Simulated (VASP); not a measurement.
# CsPdO3 (Pm-3m) in VASP: further runs

Aim: see how the results for CsPdO3 move with the level of theory and the settings. Levels: BLYP+D3(BJ), PBEsol+D3(BJ), PBEsol. Tasks: single point, relaxation of cell and atoms.

Everything below comes from runs of VASP 6.6.1. Logs are shortened: lines on timing, memory, paths and dates and some standing lists are left out, and cuts for length are marked.

## Step 1: The structure

The structure is cubic, space group Pm-3m (No. 221). The conventional cell has a = 4.157 Å, b = 4.157 Å, c = 4.157 Å, α = 90.00°, β = 90.00°, γ = 90.00°. Cs (site symmetry m-3m) has 12 O at 2.94 Å as nearest neighbours. Around Pd (site symmetry m-3m) lie 6 O at 2.08 Å. O (site symmetry 4/mmm) has 2 Pd at 2.08 Å as nearest neighbours.

The cell comes from a database or a generator and needn't be the stable form of this composition.

## Step 2: Single point, BLYP+D3(BJ)

INCAR reads:

```
AGGAC = 1.0
AGGAX = 1.0
ALDAC = 0.0
ALDAX = 1.0
ALGO = Normal
EDIFF = 1E-6
ENCUT = 520
GGA = B5
ISIF = 2
ISMEAR = -1
IVDW = 12
LASPH = T
LCHARG = F
LREAL = F
LWAVE = F
NBANDS = 26
NELM = 60
PREC = Accurate
SIGMA = 0.1
VDW_A1 = 0.4298
VDW_A2 = 4.2359
VDW_S6 = 1.0
VDW_S8 = 2.6996
```

KPOINTS reads:

```
k-points
0
Gamma
  6 6 6
```

POSCAR reads:

```
CsPdO3
1.0
    4.1570972223      0.0000000000      0.0000000000
    0.0000000000      4.1570972223      0.0000000000
    0.0000000000      0.0000000000      4.1570972223
Cs Pd O
1 1 3
Direct
    0.0000000000      0.0000000000      0.0000000000
    0.5000000000      0.5000000000      0.5000000000
    0.5000000000      0.5000000000      0.0000000000
    0.5000000000      0.0000000000      0.5000000000
    0.0000000000      0.5000000000      0.5000000000
```

Potentials or basis: VASP PAW PBE potentials, release 64 (Cs_sv, Pd, O).

Run with:

```bash
$ cat potpaw_PBE.64/Cs_sv/POTCAR potpaw_PBE.64/Pd/POTCAR potpaw_PBE.64/O/POTCAR > POTCAR
$ mpirun -np 1 vasp_std > vasp.out
```

OUTCAR:

```text
EDIFF = 1E-6
   ENCUT = 520
   GGA = B5
   ISIF = 2
   ISMEAR = -1
   IVDW = 12
   LASPH = T
   LREAL = F
   NELM = 60
   PREC = Accurate
 IVDW          = 12

 ion  position               nearest neighbor table
   1  0.000  0.000  0.000-
   2  0.500  0.500  0.500-   3 2.08   4 2.08   5 2.08   3 2.08   4 2.08   5 2.08
   3  0.500  0.500  0.000-   2 2.08   2 2.08
   4  0.500  0.000  0.500-   2 2.08   2 2.08
   5  0.000  0.500  0.500-   2 2.08   2 2.08

  LATTYP: Found a simple cubic cell.
 ALAT       =     4.1570972223

  Lattice vectors:

 A1 = (   4.1570972223,   0.0000000000,   0.0000000000)
 A2 = (   0.0000000000,   4.1570972223,   0.0000000000)
 A3 = (   0.0000000000,   0.0000000000,   4.1570972223)

Analysis of symmetry for initial positions (statically):
=====================================================================
 Subroutine PRICEL returns:
 Original cell was already a primitive cell.

 Routine SETGRP: Setting up the symmetry group for a
 simple cubic supercell.

 Subroutine GETGRP returns: Found 48 space group operations
 (whereof 48 operations were pure point group operations)
 out of a pool of 48 trial point group operations.

The static configuration has the point symmetry O_h .

Analysis of symmetry for dynamics (positions and initial velocities):
=====================================================================
 Subroutine PRICEL returns:
 Original cell was already a primitive cell.

 Routine SETGRP: Setting up the symmetry group for a
 simple cubic supercell.

 Subroutine GETGRP returns: Found 48 space group operations
 (whereof 48 operations were pure point group operations)
 out of a pool of 48 trial point group operations.

The dynamic configuration has the point symmetry O_h .

 Subroutine INISYM returns: Found 48 space group operations
 (whereof 48 operations are pure point group operations),
 and found     1 'primitive' translations

----------------------------------------------------------------------------------------

                                     Primitive cell

  volume of cell :      71.8407

  direct lattice vectors                    reciprocal lattice vectors
     4.157097222  0.000000000  0.000000000     0.240552469  0.000000000  0.000000000
     0.000000000  4.157097222  0.000000000     0.000000000  0.240552469  0.000000000
     0.000000000  0.000000000  4.157097222     0.000000000  0.000000000  0.240552469

  length of vectors
     4.157097222  4.157097222  4.157097222     0.240552469  0.240552469  0.240552469

  position of ions in fractional coordinates (direct lattice)
     0.000000000  0.000000000  0.000000000
     0.500000000  0.500000000  0.500000000
     0.500000000  0.500000000  0.000000000
     0.500000000  0.000000000  0.500000000
     0.000000000  0.500000000  0.500000000

  ion indices of the primitive-cell ions
   primitive index   ion index
                 1           1
                 2           2
                 3           3
                 4           4
                 5           5

----------------------------------------------------------------------------------------

 KPOINTS: k-points

Automatic generation of k-mesh.
 Grid dimensions read from file:
 generate k-points for:    6    6    6

 Generating k-lattice:

  Cartesian coordinates                     Fractional coordinates (reciprocal lattice)
     0.040092078  0.000000000  0.000000000     0.166666667  0.000000000  0.000000000
     0.000000000  0.040092078  0.000000000     0.000000000  0.166666667  0.000000000
     0.000000000  0.000000000  0.040092078     0.000000000  0.000000000  0.166666667

  Length of vectors
     0.040092078  0.040092078  0.040092078

  Shift w.r.t. Gamma in fractional coordinates (k-lattice)
     0.000000000  0.000000000  0.000000000

 Subroutine IBZKPT returns following result:
 ===========================================

 Found     20 irreducible k-points:

 Following reciprocal coordinates:
            Coordinates               Weight
  0.000000  0.000000  0.000000      1.000000
[... 45 lines left out ...]
 fundamental gap:      0.0433082134
 Fermi energy:         3.1742110702

 k-point     1 :       0.0000    0.0000    0.0000
  band No.  band energies     occupation
      1     -15.8188      2.00000
      2     -13.3197      2.00000
      3     -13.2753      2.00000
      4     -13.2753      2.00000
      5      -2.6182      2.00000
      6      -2.6182      2.00000
[... 18 lines left out ...]
     25      13.7357      0.00000
     26      13.7357      0.00000

 k-point     2 :       0.1667    0.0000    0.0000
  band No.  band energies     occupation
      1     -15.7303      2.00000
      2     -13.4288      2.00000
      3     -13.2711      2.00000
      4     -13.2092      2.00000
      5      -2.5812      2.00000
      6      -2.5635      2.00000
[... 18 lines left out ...]
     25      13.7558      0.00000
     26      13.8829      0.00000

 k-point     3 :       0.3333    0.0000    0.0000
  band No.  band energies     occupation
      1     -15.5204      2.00000
      2     -13.7053      2.00000
      3     -13.2622      2.00000
      4     -13.0415      2.00000
      5      -2.6982      2.00000
      6      -2.4523      2.00000
[... 18 lines left out ...]
     25      13.7661      0.00000
     26      14.1229      0.00000

 k-point     4 :       0.5000    0.0000    0.0000
  band No.  band energies     occupation
      1     -15.3887      2.00000
      2     -13.8702      2.00000
      3     -13.2580      2.00000
      4     -12.9519      2.00000
      5      -2.9606      2.00000
      6      -2.3966      2.00000
[... 18 lines left out ...]
     25      13.7768      0.00000
     26      14.2145      0.00000
[... 380 lines left out ...]
      1     -15.1304      2.00000
      2     -13.3535      2.00000
      3     -13.1854      2.00000
      4     -13.1632      2.00000
      5      -3.4647      2.00000
      6      -3.3575      2.00000
[... 18 lines left out ...]
     25      14.3602      0.00000
     26      15.3294      0.00000

 k-point    19 :       0.5000    0.5000    0.3333
  band No.  band energies     occupation
      1     -15.0969      2.00000
      2     -13.2575      2.00000
      3     -13.1722      2.00000
      4     -13.1722      2.00000
      5      -3.5301      2.00000
      6      -3.5301      2.00000
[... 18 lines left out ...]
     25      14.7995      0.00000
     26      15.9376      0.00000

 k-point    20 :       0.5000    0.5000    0.5000
  band No.  band energies     occupation
      1     -15.0740      2.00000
      2     -13.1587      2.00000
      3     -13.1587      2.00000
      4     -13.1587      2.00000
      5      -3.7288      2.00000
      6      -3.7288      2.00000
[... 18 lines left out ...]
     25      15.9753      0.00000
     26      15.9784      0.00000

------------------------ aborting loop because EDIFF is reached ----------------------------------------

 Edisp (eV)   -2.45319

 E8    (eV) :    -1.8164

  FORCE on cell =-STRESS in cart. coord.  units (eV):
  Direction    XX          YY          ZZ          XY          YZ          ZX
  --------------------------------------------------------------------------------------
  -------------------------------------------------------------------------------------
  Total       0.20217     0.20217     0.20217    -0.00000    -0.00000     0.00000
  in kB       4.50866     4.50866     4.50866    -0.00000    -0.00000     0.00000
  external pressure =        4.51 kB  Pullay stress =        0.00 kB

 VOLUME and BASIS-vectors are now :
 -----------------------------------------------------------------------------
  energy-cutoff  :      520.00
  volume of cell :       71.84
      direct lattice vectors                 reciprocal lattice vectors
     4.157097222  0.000000000  0.000000000     0.240552469  0.000000000  0.000000000
     0.000000000  4.157097222  0.000000000     0.000000000  0.240552469  0.000000000
     0.000000000  0.000000000  4.157097222     0.000000000  0.000000000  0.240552469

 POSITION                                       TOTAL-FORCE (eV/Angst)
 -----------------------------------------------------------------------------------
      0.00000      0.00000      0.00000         0.000000      0.000000      0.000000
      2.07855      2.07855      2.07855         0.000000      0.000000      0.000000
      2.07855      2.07855      0.00000         0.000000      0.000000      0.000000
      2.07855      0.00000      2.07855         0.000000      0.000000      0.000000
      0.00000      2.07855      2.07855         0.000000      0.000000      0.000000
 -----------------------------------------------------------------------------------
    total drift:                                0.000000     -0.000000     -0.000000

  FREE ENERGIE OF THE ION-ELECTRON SYSTEM (eV)
  ---------------------------------------------------
  free  energy   TOTEN  =       -23.2885736272 eV

  energy  without entropy=      -23.0786489578  energy(sigma->0) =      -23.18361129
```

Wall time 88 s (1 thread of AMD EPYC 7R13, shared host); peak memory 0.17 GiB.

What came out:

* Free energy: -23.2886 eV
* Pressure: 0.5 GPa
* Band gap on the k mesh: none (metal or under the smearing width)
* Dispersion energy per atom: -0.491 eV

Levels at points of the mesh, in eV from the Fermi level:
```tsv
k point	band 17	band 18	band 19	band 20	band 21	band 22
(0.00, 0.00, 0.00)	-1.14	-1.14	-0.29	-0.29	-0.29	6.84
(0.50, 0.00, 0.00)	-1.11	-1.11	0.12	0.12	1.28	8.73
(0.50, 0.50, 0.00)	-0.31	-0.21	-0.21	-0.17	3.48	9.10
(0.50, 0.50, 0.50)	0.65	0.65	0.65	3.48	3.48	8.15
```

Caveat: the PAW data sets were made with another functional, which shifts forces and pressure a little; an odd number of electrons without spin polarisation forces a metal; a magnetic or distorted state may lie lower; pairwise dispersion overbinds metals, which lowers pressure and volume. Spin-orbit coupling is left out, which matters for the levels of Cs.

## Step 3: Relaxation of cell and atoms, BLYP+D3(BJ)

This run uses another cell than the first one, of 14.81 Å³/atom, 1.031 times its volume.

INCAR reads:

```
  PREC = Accurate
  ENCUT = 600
  EDIFF = 1E-6
  ISMEAR = -1
  SIGMA = 0.1
  LREAL = False
  LASPH = True
  NELM = 80
  ALGO = Normal
  ISIF = 3
  LWAVE = False
  LCHARG = False
  GGA = B5
  ALDAX = 1.0
  AGGAX = 1.0
  AGGAC = 1.0
  ALDAC = 0.0
  IVDW = 12
  VDW_S6 = 1.0
  VDW_S8 = 2.6996
  VDW_A1 = 0.4298
  VDW_A2 = 4.2359
  IBRION = 2
  NSW = 80
  EDIFFG = -0.01
```

KPOINTS reads:

```
Automatic mesh
0
Gamma
  6 6 6
```

POSCAR: that of step 2 with these lines changed.

```diff
@@ -2,5 +2,5 @@
 1.0
-    4.1570972223      0.0000000000      0.0000000000
-    0.0000000000      4.1570972223      0.0000000000
-    0.0000000000      0.0000000000      4.1570972223
+    4.1997050000      0.0000000000      0.0000000000
+    0.0000000000      4.1997050000      0.0000000000
+    0.0000000000      0.0000000000      4.1997050000
 Cs Pd O
```

Potentials or basis: VASP PAW PBE potentials, release 64 (Cs_sv, Pd, O).

Run with:

```bash
$ cat potpaw_PBE.64/Cs_sv/POTCAR potpaw_PBE.64/Pd/POTCAR potpaw_PBE.64/O/POTCAR > POTCAR
$ mpirun -np 1 vasp_std > vasp.out
```

Wall time 3.9 min (1 thread of AMD EPYC 7R13, shared host); peak memory 0.22 GiB.

Results (log left out):

```yaml
Free_energy: -23.2929 eV
Relaxed_volume: 14.42 Å³/atom
Relaxed_cell: a = 4.162 Å, b = 4.162 Å, c = 4.162 Å, α = 90.00°, β = 90.00°, γ = 90.00°
Space_group_after_relaxing_to_0.05_Å: Pm-3m (No. 221)
Energy_gained_by_relaxing: 3.1 meV/atom
Ionic_steps: 3
Pressure_after_relaxing: 0.0 GPa
Band_gap_on_the_k_mesh: none (metal or under the smearing width)
Dispersion_energy_per_atom: -0.489 eV
```

Step by step:
```tsv
step	energy change (eV)	largest force (eV/Å)	pressure (GPa)	volume (Å³)
1	0.0000	0.0000	-2.47	74.07
2	-0.0146	0.0000	0.66	71.65
3	-0.0156	0.0000	0.01	72.11
```

Final structure:
```xyz
5
Lattice="4.1623 0.0000 0.0000 0.0000 4.1623 0.0000 0.0000 0.0000 4.1623" Properties=species:S:1:pos:R:3 pbc="T T T"
Cs    0.0000    0.0000    0.0000
Pd    2.0812    2.0812    2.0812
O     2.0812    2.0812    0.0000
O     2.0812    0.0000    2.0812
O     0.0000    2.0812    2.0812
```

Levels at points of the mesh, in eV from the Fermi level:
```csv
k point,band 17,band 18,band 19,band 20,band 21,band 22
"(0.00, 0.00, 0.00)",-1.12,-1.12,-0.29,-0.29,-0.29,6.81
"(0.50, 0.00, 0.00)",-1.10,-1.10,0.12,0.12,1.26,8.72
"(0.50, 0.50, 0.00)",-0.31,-0.20,-0.20,-0.17,3.46,9.09
"(0.50, 0.50, 0.50)",0.65,0.65,0.65,3.46,3.46,8.15
```

Caveat: the PAW data sets were made with another functional, which shifts forces and pressure a little; an odd number of electrons without spin polarisation forces a metal; a magnetic or distorted state may lie lower; pairwise dispersion overbinds metals, which lowers pressure and volume. Spin-orbit coupling is left out, which matters for the levels of Cs.

## Step 4: Relaxation of cell and atoms, PBEsol+D3(BJ)

This run uses another cell than the first one, of 14.81 Å³/atom, 1.031 times its volume.

INCAR reads:

```
PREC = Accurate
ENCUT = 600
EDIFF = 1E-6
ISMEAR = -1
SIGMA = 0.1
LREAL = False
LASPH = True
NELM = 100
ALGO = Normal
ISIF = 3
LWAVE = False
LCHARG = False
GGA = PS
IVDW = 12
IBRION = 2
NSW = 80
EDIFFG = -0.01
```

KPOINTS is that of step 3.

POSCAR is that of step 3.

Run with:

```bash
$ cat potpaw_PBE.64/Cs_sv/POTCAR potpaw_PBE.64/Pd/POTCAR potpaw_PBE.64/O/POTCAR > POTCAR
$ mpirun -np 1 vasp_std > vasp.out
```

It took 2.7 min on 1 thread of AMD EPYC 7R13, shared host; peak memory 0.22 GiB.

Results (log left out):

| Property | Result |
| --- | --- |
| Free energy | -25.7253 eV |
| Relaxed volume | 13.20 Å³/atom |
| Relaxed cell | a = 4.041 Å, b = 4.041 Å, c = 4.041 Å, α = 90.00°, β = 90.00°, γ = 90.00° |
| Space group after relaxing (to 0.05 Å) | Pm-3m (No. 221) |
| Energy gained by relaxing | 64.9 meV/atom |
| Ionic steps | 3 |
| Pressure after relaxing | 0.0 GPa |
| Band gap on the k mesh | none (metal or under the smearing width) |
| Dispersion energy per atom | -0.229 eV |

The path:
```tsv
step	energy change (eV)	largest force (eV/Å)	pressure (GPa)	volume (Å³)
1	0.0000	0.0000	-11.33	74.07
2	-0.2783	0.0000	5.92	63.40
3	-0.3243	0.0000	0.00	65.98
```

Final structure:
```
Cs Pd O
1.0
     4.04076    0.00000    0.00000
     0.00000    4.04076    0.00000
     0.00000    0.00000    4.04076
Cs Pd O
1 1 3
Direct
  0.00000 0.00000 0.00000
  0.50000 0.50000 0.50000
  0.50000 0.50000 0.00000
  0.50000 0.00000 0.50000
  0.00000 0.50000 0.50000
```

Levels at points of the mesh, in eV from the Fermi level:
```
           k point  band 14  band 15  band 16  band 17  band 18  band 19  band 20  band 21  band 22
(0.00, 0.00, 0.00)    -1.78    -1.78    -1.45    -1.45    -1.45    -0.31    -0.31    -0.31     6.72
(0.50, 0.00, 0.00)    -2.05    -1.98    -1.78    -1.41    -1.41     0.13     0.13     1.49     8.47
(0.50, 0.50, 0.00)    -0.58    -0.58    -0.51    -0.26    -0.26    -0.24    -0.20     3.93     9.15
(0.50, 0.50, 0.50)    -0.47    -0.47    -0.47     0.84     0.84     0.84     3.93     3.93     7.88
```

Caveat: the PAW data sets were made with another functional, which shifts forces and pressure a little; an odd number of electrons without spin polarisation forces a metal; a magnetic or distorted state may lie lower; pairwise dispersion overbinds metals, which lowers pressure and volume.

## Step 5: Relaxation of cell and atoms, PBEsol

This run uses another cell than the first one, of 14.81 Å³/atom, 1.031 times its volume.

INCAR reads:

```
PREC     = Accurate       # precision mode
ENCUT    = 600            # plane-wave cutoff, eV
EDIFF    = 1E-7           # SCF threshold, eV
ISMEAR   = -1             # smearing method
SIGMA    = 0.1            # smearing width, eV
LREAL    = F              # projectors in reciprocal space
LASPH    = T              # aspherical terms in the spheres
NELM     = 100            # most SCF steps
ALGO     = Normal         # electronic algorithm
ISIF     = 3              # what is computed and relaxed
LWAVE    = F              # write WAVECAR
LCHARG   = F              # write CHGCAR
GGA      = PS             # functional
IBRION   = 2              # ionic algorithm
NSW      = 80             # ionic steps
EDIFFG   = -0.01          # ionic threshold
```

KPOINTS reads:

```
regular mesh
0
Gamma
  6 6 6
```

POSCAR is that of step 4.

Run with:

```bash
$ cat potpaw_PBE.64/Cs_sv/POTCAR potpaw_PBE.64/Pd/POTCAR potpaw_PBE.64/O/POTCAR > POTCAR
$ mpirun -np 1 vasp_std > vasp.out
```

It took 2.9 min on 1 thread of AMD EPYC 7R13, shared host; peak memory 0.21 GiB.

Results (log left out):

| Item | Value |
| --- | --- |
| Free energy | -24.5946 eV |
| Relaxed volume | 13.49 Å³/atom |
| Relaxed cell | a = 4.071 Å, b = 4.071 Å, c = 4.071 Å, α = 90.00°, β = 90.00°, γ = 90.00° |
| Space group after relaxing (to 0.05 Å) | Pm-3m (No. 221) |
| Energy gained by relaxing | 41.1 meV/atom |
| Ionic steps | 3 |
| Pressure after relaxing | 0.0 GPa |
| Band gap on the k mesh | none (metal or under the smearing width) |

The path:
```
step  energy change (eV)  largest force (eV/Å)  pressure (GPa)  volume (Å³)
   1              0.0000                0.0000           -9.03        74.07
   2             -0.1813                0.0000            4.04        65.47
   3             -0.2057                0.0000            0.01        67.46
```

Final structure:
```
Cs Pd O
1.0
     4.07092    0.00000    0.00000
     0.00000    4.07092    0.00000
     0.00000    0.00000    4.07092
Cs Pd O
1 1 3
Direct
  0.00000 0.00000 0.00000
  0.50000 0.50000 0.50000
  0.50000 0.50000 0.00000
  0.50000 0.00000 0.50000
  0.00000 0.50000 0.50000
```

Levels at points of the mesh, in eV from the Fermi level:
```
           k point  band 16  band 17  band 18  band 19  band 20  band 21
(0.00, 0.00, 0.00)    -1.36    -1.36    -1.36    -0.30    -0.30    -0.30
(0.50, 0.00, 0.00)    -1.79    -1.34    -1.34     0.14     0.14     1.40
(0.50, 0.50, 0.00)    -0.46    -0.29    -0.25    -0.25    -0.19     3.80
(0.50, 0.50, 0.50)    -0.42     0.79     0.79     0.79     3.80     3.80
```

Caveat: the PAW data sets were made with another functional, which shifts forces and pressure a little; an odd number of electrons without spin polarisation forces a metal; a magnetic or distorted state may lie lower.

## Step 6: The runs side by side

```tsv
task	level	cell	cutoff (eV)	gap on the mesh (eV)	pressure (GPa)	relaxed volume (Å³/atom)
single point	BLYP+D3(BJ)	Pm-3m, 14.37 Å³/atom	520	none	0.5	-
relaxation of cell and atoms	BLYP+D3(BJ)	relaxed	600	none	0.0	14.42
relaxation of cell and atoms	PBEsol+D3(BJ)	relaxed	600	none	0.0	13.20
relaxation of cell and atoms	PBEsol	relaxed	600	none	0.0	13.49
```

Alike in all rows: potentials or basis VASP PAW PBE potentials, release 64 (Cs_sv, Pd, O); no spin polarisation; k mesh 6 × 6 × 6; smearing fermi-dirac 0.1 eV.

Caveats: the PAW data sets were made with another functional, which shifts forces and pressure a little; an odd number of electrons without spin polarisation forces a metal; a magnetic or distorted state may lie lower; pairwise dispersion overbinds metals, which lowers pressure and volume (some runs).

Total energies depend on the potentials used, so only differences within one code and one set of settings carry meaning.
